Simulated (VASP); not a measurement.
# MnS: structure and properties in VASP, part 2 of 2

What structure and properties does r2SCAN give MnS, and how near are they to the measured ones? The start is a cell from a database of measured crystal structures.

VASP 6.6.1, plane waves and PAW; the level of theory is named at each step.

Still holding for the runs below: The cell holds one magnetic atom, so no antiferromagnetic order fits into it. Experiment finds antiferromagnetic order in this phase (below 150 K, arxiv:1108.4537), so this ferromagnetic run describes another state.

So far, moment of the cell, from the last line of the log (μB): step 2 (relaxing cell and atoms (r2SCAN)) 4.97; step 5 (total and projected DOS (r2SCAN)) 5.00.

The database entry behind the starting cell differs from later determinations by our own check (an axis about 0.2 % short against later determinations), so it need not match the best structure at ambient conditions.

## (6) Optical spectrum (r2SCAN)

LOPTICS sums transitions from filled to empty bands. NBANDS is raised for it.

Contents of INCAR:

```
SYSTEM = MnS
PREC = Accurate
ENCUT = 400
EDIFF = 1E-06
NELM = 100
ISMEAR = 0
SIGMA = 0.05
LREAL = .FALSE.
ALGO = Normal
METAGGA = R2SCAN
LASPH = .TRUE.
NBANDS = 25
ISPIN = 2
MAGMOM = 4.488 0.135
LMAXMIX = 4
LORBIT = 11
LWAVE = .FALSE.
LCHARG = .FALSE.
KPAR = 2
LOPTICS = .TRUE.
NEDOS = 1500
CSHIFT = 0.1
```

Contents of POSCAR:

```
MnS
1.0
    0.0000000000      2.6026165196      2.6026165196
    2.6026165196      0.0000000000      2.6026165196
    2.6026165196      2.6026165196      0.0000000000
Mn S
1 1
Direct
    0.0000000000      0.0000000000      0.0000000000
    0.5000000000      0.5000000000      0.5000000000
```

Contents of KPOINTS:

```
Automatic mesh
0
Gamma
11 11 11
0 0 0
```

PAW data sets: Mn_pv and S (PBE family, release 64).

The run is started by

```
$ mpirun -np 2 vasp_std
```

It took 2.5 min on 2 MPI ranks of AMD EPYC 7R43, shared host; peak memory 0.42 GiB; 5 min of CPU time.

These are independent-particle spectra without excitons or local fields, and fine structure depends on the mesh and on CSHIFT. The intraband (Drude) part is not in this spectrum.

Numbers from this step:

| Property | Result |
| --- | --- |
| SCF cycles | 15 |
| bands | 25 |
| Fermi energy | 6.688 eV |
| pressure | 0.3726 GPa |
| moment of the cell, from the last line of the log | 4.986 μB |

The imaginary dielectric function, xx by photon energy; read off at these points:

photon energy (eV), imaginary dielectric function, xx and a bar:
```
     0.00        0.0 
     0.50        0.0 
     1.00        0.1 
     1.50        0.1 
     2.00        0.2 
     2.50        0.3 #
     3.00        1.9 ####
     3.50        5.1 ###########
     4.00        6.8 ###############
     4.50       13.5 ##############################
     5.00       11.9 ##########################
     5.23       13.5 ##############################
     5.50       10.3 #######################
     6.00        7.9 #################
     6.50        6.0 #############
     7.00        5.8 #############
     7.50        4.9 ###########
     8.00        4.8 ###########
     8.50        5.1 ###########
     8.78        6.0 #############
     9.00        5.4 ############
     9.50        4.4 ##########
    10.00        3.7 ########
    10.50        3.4 ########
    11.00        4.1 #########
    11.12        4.5 ##########
    11.50        3.4 ########
    12.00        3.1 #######
    12.50        2.2 #####
    13.00        1.8 ####
    13.50        1.5 ###
    14.00        1.4 ###
    14.50        1.0 ##
    15.00        0.8 ##
    15.50        0.9 ##
    16.00        0.7 ##
    16.50        0.7 ##
    17.00        0.6 #
    17.50        0.6 #
    18.00        0.4 #
    18.50        0.5 #
    19.00        0.4 #
    19.50        0.4 #
    20.00        0.3 #
    20.50        0.4 #
    21.00        0.3 #
    21.50        0.3 #
    22.00        0.3 #
    22.50        0.3 #
    23.00        0.3 #
    23.50        0.3 #
    24.00        0.2 
    24.50        0.2 #
```

Real dielectric function, xx against photon energy:

photon energy (eV), real dielectric function, xx and a bar from the least value:
```
        0        7.4 ####################
        1        7.7 ####################
        2        8.6 ######################
        3       12.1 ##############################
        4       11.0 ############################
        5        4.6 #############
        6        0.6 ####
        7       -0.9 #
        8        0.5 ####
        9       -0.7 ##
       10       -0.8 #
       11       -0.3 ###
       12       -1.3 
       13       -1.4 
       14       -1.3 
       15       -0.8 #
       16       -0.6 ##
       17       -0.3 ###
       18       -0.2 ###
       19       -0.1 ###
       20        0.1 ###
       21        0.1 ###
       22        0.2 ####
       23        0.2 ####
       24        0.3 ####
```

At these settings, which differ from those of the relaxation, the cell is under a pressure of 0.4 GPa.

## (7) Relaxing the atoms (r2SCAN), changed input

This run is made with a changed input; what comes of it follows.

Contents of INCAR:

```
SYSTEM = MnS
PREC = Low
ENCUT = 180
EDIFF = 1E-06
NELM = 78
ISMEAR = 0
SIGMA = 0.05
LREAL = .FALSE.
ALGO = Normal
METAGGA = R2SCAN
LASPH = .TRUE.
NBANDS = 16
ISPIN = 2
MAGMOM = 4.488 0.135
LMAXMIX = 4
LORBIT = 11
LWAVE = .FALSE.
LCHARG = .FALSE.
KPAR = 2
IBRION = 2
NSW = 30
ISIF = 2
EDIFFG = -0.01
```

POSCAR is that of step 6.

Contents of KPOINTS:

```
Automatic mesh
0
Gamma
7 7 7
0 0 0
```

The run is started by

```
$ mpirun -np 2 vasp_std
```

Elapsed: 9.6 s, on 2 MPI ranks; peak memory 0.14 GiB.

Convergence was reached, but on settings outside the sound range, so the numbers are no properties of the crystal.

Against the sound run on this cell (band structure (r2SCAN)) the energy at zero smearing moves by +1404.7 meV an atom and the pressure by -163.07 GPa.

The fault in the input: cutoff too low (ENCUT = 180 and PREC = "Low"). Raise ENCUT.

## (8) Outcome

| Property | Result |
| --- | --- |
| relaxed volume | 17.63 Å³/atom |
| relaxed conventional cell a, b, c | 5.205, 5.205, 5.205 Å |
| space group after relaxing, within 0.02 Å | Fm-3m (No. 225) |
| moment of the cell (7×7×7 mesh) | 4.97 μB |
| largest site moment (7×7×7 mesh) | 4.49 μB on Mn1 |
| band gap | none, a metal |
| DOS at the Fermi level | 0.112 states/eV/cell |

What this shows: With r2SCAN, MnS relaxes to 17.63 Å³/atom in space group Fm-3m, comes out as a metal and keeps moments of up to 4.49 μB (7×7×7 mesh). Against the listed cell the volume lies -0.2 %. Band structure (r2SCAN), spin up: Of the bands kept, 2 cross the Fermi level on this path. Band structure (r2SCAN), spin down: Of the bands kept, 1 crosses the Fermi level on this path. The k-sampling is coarse for a metal, so the Fermi level, moments, pressures and the shape of the cell carry errors. Only the typed magnetic starts were tried, so the magnetic ground state may differ and with it the other results. Only ferromagnetic starts were used, while the crystal orders antiferromagnetically, so what depends on the order belongs to another state. No search among competing phases was made, and a listed structure need not be the one stable at ambient conditions. All values are for a static lattice at zero temperature.

Comparison with the measured values:

| quantity | measured | r2SCAN |
| --- | --- | --- |
| lattice constant a (Å) | 5.224 | 5.205 (-0.4 %) |

Measured values from arxiv:1108.4537 (2011).

How well it matches: The lattice constant a is off by -0.4 %. The runs are ferromagnetic and the sample is antiferromagnetic, so the match is not graded. For lattice constants the calculation has a static lattice, without zero-point motion or thermal expansion (measured at up to 300 K).

[Lines on the potential files, build, host, timing and source positions are cut from VASP's logs without a mark.]

[Logs are printed without paths, hosts, clocks, repeated set-up lines and the standing remarks that a program may print on its own settings, such as how far it seeks lower states.]

[Hosts, paths, dates, database ids (printed as entryN), source tags and the programs' standing remarks are cut or masked in the printed files.]

[A measured line is paired with the nearest computed mode of its activity, which favours agreement.]

[In band tables of VASP the shares of atoms and orbitals are scaled to a sum of 1 inside the atoms' spheres.]
